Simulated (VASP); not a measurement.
# Nb3B4 (P-43m) in VASP: a series of runs

Runs on Nb3B4. Level: PBE. Tasks: single point, relaxation of cell and atoms.

Program: VASP 6.6.1. These are calculated values, not measurements. Logs are shortened: lines on timing, memory, paths and dates and some standing lists are left out, and cuts for length are marked.

## (1) The cell of the first run

The structure is cubic, space group P-43m (No. 215). Conventional cell: a = 4.402 Å, b = 4.402 Å, c = 4.402 Å, α = 90.00°, β = 90.00°, γ = 90.00°. Around Nb (site symmetry -42m) lie 4 B at 2.33 Å. Around B (site symmetry 3m) lie 3 B at 1.73 Å.

The cell was built by a generator and needn't be a form met in nature.

## (2) Single point, PBE (species swapped into the Ge3As4 type (P-43m, No. 215))

INCAR

```
ALGO     = Normal         # electronic algorithm
EDIFF    = 1E-7           # SCF threshold, eV
ENCUT    = 520            # plane-wave cutoff, eV
GGA      = PE             # functional
ISIF     = 2              # what is computed and relaxed
ISMEAR   = 0              # smearing method
LASPH    = True           # aspherical terms in the spheres
LCHARG   = False          # write CHGCAR
LREAL    = False          # projectors in reciprocal space
LWAVE    = False          # write WAVECAR
NBANDS   = 34             # bands
NELM     = 100            # most SCF steps
PREC     = Accurate       # precision mode
SIGMA    = 0.1            # smearing width, eV
```

KPOINTS

```
k-points
0
Gamma
  8 8 8
```

POSCAR

```
Nb3B4
1.0
    4.4021918085      0.0000000000      0.0000000000
    0.0000000000      4.4021918085      0.0000000000
    0.0000000000      0.0000000000      4.4021918085
Nb B
3 4
Direct
    0.0000000000      0.0000000000      0.5000000000
    0.5000000000      0.0000000000      0.0000000000
    0.0000000000      0.5000000000      0.0000000000
    0.6390629015      0.6390629015      0.6390629015
    0.3609370985      0.3609370985      0.6390629015
    0.3609370985      0.6390629015      0.3609370985
    0.6390629015      0.3609370985      0.3609370985
```

Potentials or basis: VASP PAW PBE potentials, release 64 (Nb_sv, B).

Launch:

```
cat potpaw_PBE.64/Nb_sv/POTCAR potpaw_PBE.64/B/POTCAR > POTCAR
mpirun -np 1 vasp_std > vasp.out
```

OUTCAR:

```text
EDIFF = 1E-7
   ENCUT = 520
   GGA = PE
   ISIF = 2
   ISMEAR = 0
   LASPH = True
   LREAL = False
   NELM = 100
   PREC = Accurate

 ion  position               nearest neighbor table
   1  0.000  0.000  0.500-   4 2.33   5 2.33   6 2.33   7 2.33
   2  0.500  0.000  0.000-   4 2.33   5 2.33   6 2.33   7 2.33
   3  0.000  0.500  0.000-   4 2.33   5 2.33   6 2.33   7 2.33
   4  0.639  0.639  0.639-   5 1.73   6 1.73   7 1.73   1 2.33   2 2.33   3 2.33
   5  0.361  0.361  0.639-   4 1.73   6 1.73   7 1.73   1 2.33   2 2.33   3 2.33
   6  0.361  0.639  0.361-   4 1.73   5 1.73   7 1.73   1 2.33   2 2.33   3 2.33
   7  0.639  0.361  0.361-   4 1.73   5 1.73   6 1.73   1 2.33   2 2.33   3 2.33

  LATTYP: Found a simple cubic cell.
 ALAT       =     4.4021918085

  Lattice vectors:

 A1 = (   4.4021918085,   0.0000000000,   0.0000000000)
 A2 = (   0.0000000000,   4.4021918085,   0.0000000000)
 A3 = (   0.0000000000,   0.0000000000,   4.4021918085)

Analysis of symmetry for initial positions (statically):
=====================================================================
 Subroutine PRICEL returns:
 Original cell was already a primitive cell.

 Routine SETGRP: Setting up the symmetry group for a
 simple cubic supercell.

 Subroutine GETGRP returns: Found 24 space group operations
 (whereof 24 operations were pure point group operations)
 out of a pool of 48 trial point group operations.

The static configuration has the point symmetry T_d .

Analysis of symmetry for dynamics (positions and initial velocities):
=====================================================================
 Subroutine PRICEL returns:
 Original cell was already a primitive cell.

 Routine SETGRP: Setting up the symmetry group for a
 simple cubic supercell.

 Subroutine GETGRP returns: Found 24 space group operations
 (whereof 24 operations were pure point group operations)
 out of a pool of 48 trial point group operations.

The dynamic configuration has the point symmetry T_d .

 Subroutine INISYM returns: Found 24 space group operations
 (whereof 24 operations are pure point group operations),
 and found     1 'primitive' translations

----------------------------------------------------------------------------------------

                                     Primitive cell

  volume of cell :      85.3114

  direct lattice vectors                    reciprocal lattice vectors
     4.402191808  0.000000000  0.000000000     0.227159570  0.000000000  0.000000000
     0.000000000  4.402191808  0.000000000     0.000000000  0.227159570  0.000000000
     0.000000000  0.000000000  4.402191808     0.000000000  0.000000000  0.227159570

  length of vectors
     4.402191808  4.402191808  4.402191808     0.227159570  0.227159570  0.227159570

  position of ions in fractional coordinates (direct lattice)
     0.000000000  0.000000000  0.500000000
     0.500000000  0.000000000  0.000000000
     0.000000000  0.500000000  0.000000000
     0.639062901  0.639062901  0.639062901
     0.360937099  0.360937099  0.639062901
     0.360937099  0.639062901  0.360937099
     0.639062901  0.360937099  0.360937099

  ion indices of the primitive-cell ions
   primitive index   ion index
                 1           1
                 2           2
                 3           3
                 4           4
                 5           5
                 6           6
                 7           7

----------------------------------------------------------------------------------------

 KPOINTS: k-points

Automatic generation of k-mesh.
 Grid dimensions read from file:
 generate k-points for:    8    8    8

 Generating k-lattice:

  Cartesian coordinates                     Fractional coordinates (reciprocal lattice)
     0.028394946  0.000000000  0.000000000     0.125000000  0.000000000  0.000000000
     0.000000000  0.028394946  0.000000000     0.000000000  0.125000000  0.000000000
     0.000000000  0.000000000  0.028394946     0.000000000  0.000000000  0.125000000

  Length of vectors
     0.028394946  0.028394946  0.028394946

  Shift w.r.t. Gamma in fractional coordinates (k-lattice)
     0.000000000  0.000000000  0.000000000

 Subroutine IBZKPT returns following result:
 ===========================================

 Found     35 irreducible k-points:

 Following reciprocal coordinates:
            Coordinates               Weight
  0.000000  0.000000  0.000000      1.000000
  0.125000  0.000000  0.000000      6.000000
  0.250000  0.000000  0.000000      6.000000
  0.375000  0.000000  0.000000      6.000000
  0.500000  0.000000  0.000000      3.000000
  0.125000  0.125000  0.000000     12.000000
[... 16 lines left out ...]
  0.375000  0.375000  0.125000     24.000000
  0.500000  0.375000  0.125000     24.000000
 [... further k-points ...]
   k-points           NKPTS =     35   k-points in BZ     NKDIM =     35   number of bands    NBANDS=     34
   number of dos      NEDOS =    301   number of ions     NIONS =      7
   total plane-waves  NPLWV =  46656
   dimension x,y,z NGX =    36 NGY =   36 NGZ =   36
   dimension x,y,z NGXF=    72 NGYF=   72 NGZF=   72
   ions per type =               3   4
   NGX,Y,Z   is equivalent  to a cutoff of  13.60, 13.60, 13.60 a.u.
   NGXF,Y,Z  is equivalent  to a cutoff of  27.19, 27.19, 27.19 a.u.
 SYSTEM =  unknown system
   PREC   = accura    normal or accurate (medium, high low for compatibility)
   ISTART =      0    job   : 0-new  1-cont  2-samecut
   ICHARG =      2    charge: 1-file 2-atom 10-const
   ISPIN  =      1    spin polarized calculation?
   LNONCOLLINEAR =      F non collinear calculations
   LSORBIT =      F    spin-orbit coupling
   LASPH  =      T    aspherical Exc in radial PAW
   ENCUT  =  520.0 eV  38.22 Ry    6.18 a.u.   8.19  8.19  8.19*2*pi/ulx,y,z
   NELM   =    100;   NELMIN=  2; NELMDL= -5     # of ELM steps
   EDIFF  = 0.1E-06   stopping-criterion for ELM
   LREAL  =      F    real-space projection
   EDIFFG = 0.1E-05   stopping-criterion for IOM
   NSW    =      0    number of steps for IOM
   IBRION =     -1    ionic relax: 0-MD 1-quasi-New 2-CG
   NFREE  =      0    steps in history (QN), initial steepest desc. (CG)
   ISIF   =      2    stress and relaxation
   ISYM   =      2    0-nonsym 1-usesym 2-fastsym
   POTIM  = 0.5000    time-step for ionic-motion
   TEBEG  =    0.0;   TEEND  =   0.0 temperature during run
   PSTRESS=    0.0 pullay stress
   NELECT =      51.0000    total number of electrons
   NUPDOWN=      -1.0000    fix difference up-down
   EMIN   =  10.00;   EMAX   =-10.00  energy-range for DOS
   EFERMI =   0.00;   METHOD = LEGACY
   ISMEAR =     0;   SIGMA  =   0.10  broadening in eV -4-tet -1-fermi 0-gaus
   EFERMI_NEDOS =   21; number of points for ismear=-14 and -15
   IALGO  =     38    algorithm
   IMIX   =      4    mixing-type and parameters
     AMIX     =   0.40;   BMIX     =  1.00
     AMIX_MAG =   1.60;   BMIX_MAG =  1.00
  volume/ion in A,a.u.               =      12.19        82.24
  Fermi-wavevector in a.u.,A,eV,Ry     =   1.379101  2.606122 25.877169  1.901918
  Thomas-Fermi vector in A             =   2.504101
   LORBIT       =      0    0 simple, 1 ext, 2 COOP (PROOUT), +10 PAW based schemes
   GGA     = PE    functional components
   LHFCALC =     F    Hartree Fock is set to
   AEXX    =    0.0000 exact exchange contribution
   IVDW    =     0    specifies the selected vdW correction
   LEPSILON=     F    determine dielectric tensor
   LRPA    =     F    only Hartree local field effects (RPA)
 non-spin polarized calculation
 Gauss-broadening in eV      SIGMA  =   0.10
  energy-cutoff  :      520.00
  volume of cell :       85.31
 maximum number of plane-waves:      2320
 NGX is ok and might be reduce to    36
   NGX = 17   NGY = 17   NGZ = 17

 number of electron      50.9999999 magnetization

 Free energy of the ion-electron system (eV)
  ---------------------------------------------------
  ext. energy  EPLUGINS =         0.00000000
  ---------------------------------------------------
  free energy    TOTEN  =       -54.94692194 eV

  energy without entropy =      -54.90479135  energy(sigma->0) =      -54.92585665

 E-fermi :   9.4081     XC(G=0): -12.1042

 val. band max:        9.4009819768   @ k =   0.2500   0.1250   0.1250
 cond. band min:       9.4099706345   @ k =   0.5000   0.3750   0.2500
 fundamental gap:      0.0089886577
 Fermi energy:         9.4080912962

 k-point     1 :       0.0000    0.0000    0.0000
  band No.  band energies     occupation
      1     -45.4816      2.00000
      2     -45.3639      2.00000
      3     -45.3639      2.00000
      4     -21.7922      2.00000
      5     -21.7922      2.00000
      6     -21.7922      2.00000
[... 26 lines left out ...]
     33      13.4936      0.00000
     34      13.4936      0.00000

 k-point     2 :       0.1250    0.0000    0.0000
  band No.  band energies     occupation
      1     -45.4777      2.00000
      2     -45.3678      2.00000
      3     -45.3638      2.00000
      4     -21.7800      2.00000
      5     -21.7800      2.00000
      6     -21.7744      2.00000
[... 26 lines left out ...]
     33      13.5232      0.00000
     34      14.2316      0.00000

 k-point     3 :       0.2500    0.0000    0.0000
  band No.  band energies     occupation
      1     -45.4667      2.00000
      2     -45.3789      2.00000
      3     -45.3637      2.00000
      4     -21.7468      2.00000
      5     -21.7468      2.00000
      6     -21.7238      2.00000
[... 26 lines left out ...]
     33      13.4809      0.00000
     34      14.0758      0.00000
[... 704 lines left out ...]
 k-point    23 :       0.3750    0.3750    0.1250
  band No.  band energies     occupation
      1     -45.4256      2.00000
      2     -45.3970      2.00000
      3     -45.3858      2.00000
      4     -21.7786      2.00000
      5     -21.7206      2.00000
      6     -21.6281      2.00000
[... 26 lines left out ...]
     33      12.7487      0.00000
     34      12.8225      0.00000

 k-point    24 :       0.5000    0.3750    0.1250
  band No.  band energies     occupation
      1     -45.4167      2.00000
      2     -45.4028      2.00000
      3     -45.3888      2.00000
      4     -21.7728      2.00000
      5     -21.7390      2.00000
      6     -21.6317      2.00000
[... 26 lines left out ...]
     33      12.3407      0.00000
     34      12.9457      0.00000

 [... further k-points ...]

------------------------ aborting loop because EDIFF is reached ----------------------------------------

  FORCE on cell =-STRESS in cart. coord.  units (eV):
  Direction    XX          YY          ZZ          XY          YZ          ZX
  --------------------------------------------------------------------------------------
  -------------------------------------------------------------------------------------
  Total       -0.1190572     -0.1190572     -0.1190572      0.0000000     -0.0000000      0.0000000
  in kB       -2.2359359     -2.2359359     -2.2359359      0.0000000     -0.0000000      0.0000000
  external PRESSURE =      -2.2359359 kB  Pullay stress =       0.0000000 kB

 VOLUME and BASIS-vectors are now :
 -----------------------------------------------------------------------------
  energy-cutoff  :      520.00
  volume of cell :       85.31
      direct lattice vectors                 reciprocal lattice vectors
     4.402191808  0.000000000  0.000000000     0.227159570  0.000000000  0.000000000
     0.000000000  4.402191808  0.000000000     0.000000000  0.227159570  0.000000000
     0.000000000  0.000000000  4.402191808     0.000000000  0.000000000  0.227159570

 POSITION                                       TOTAL-FORCE (eV/Angst)
 -----------------------------------------------------------------------------------
      0.00000      0.00000      2.20110         0.000000     -0.000000     -0.000000
      2.20110      0.00000      0.00000         0.000000     -0.000000     -0.000000
      0.00000      2.20110      0.00000         0.000000     -0.000000     -0.000000
      2.81328      2.81328      2.81328         0.012047      0.012047      0.012047
      1.58891      1.58891      2.81328        -0.012047     -0.012047      0.012047
      1.58891      2.81328      1.58891        -0.012047      0.012047     -0.012047
      2.81328      1.58891      1.58891         0.012047     -0.012047     -0.012047
 -----------------------------------------------------------------------------------
    total drift:                               -0.000000     -0.000000     -0.000000

  FREE ENERGIE OF THE ION-ELECTRON SYSTEM (eV)
  ---------------------------------------------------
  free  energy   TOTEN  =       -54.9469219450 eV

  energy  without entropy=      -54.9047913478  energy(sigma->0) =      -54.92585665
```

It took 2.8 min on 1 thread of AMD EPYC 7R43 (Zen 3), shared host; peak memory 0.2 GiB.

Results:

| Property | Result |
| --- | --- |
| Free energy | -54.9469 eV |
| Pressure | -0.2 GPa |
| Largest force | 0.021 eV/Å |
| Band gap on the k mesh | none (metal or under the smearing width) |

Forces in eV/Å, atoms in the order of the input:
```
Nb   0.000  0.000  0.000
Nb   0.000  0.000  0.000
Nb   0.000  0.000  0.000
B    0.012  0.012  0.012
B   -0.012 -0.012  0.012
B   -0.012  0.012 -0.012
B    0.012 -0.012 -0.012
```

(Continued in part 2 of 3.)
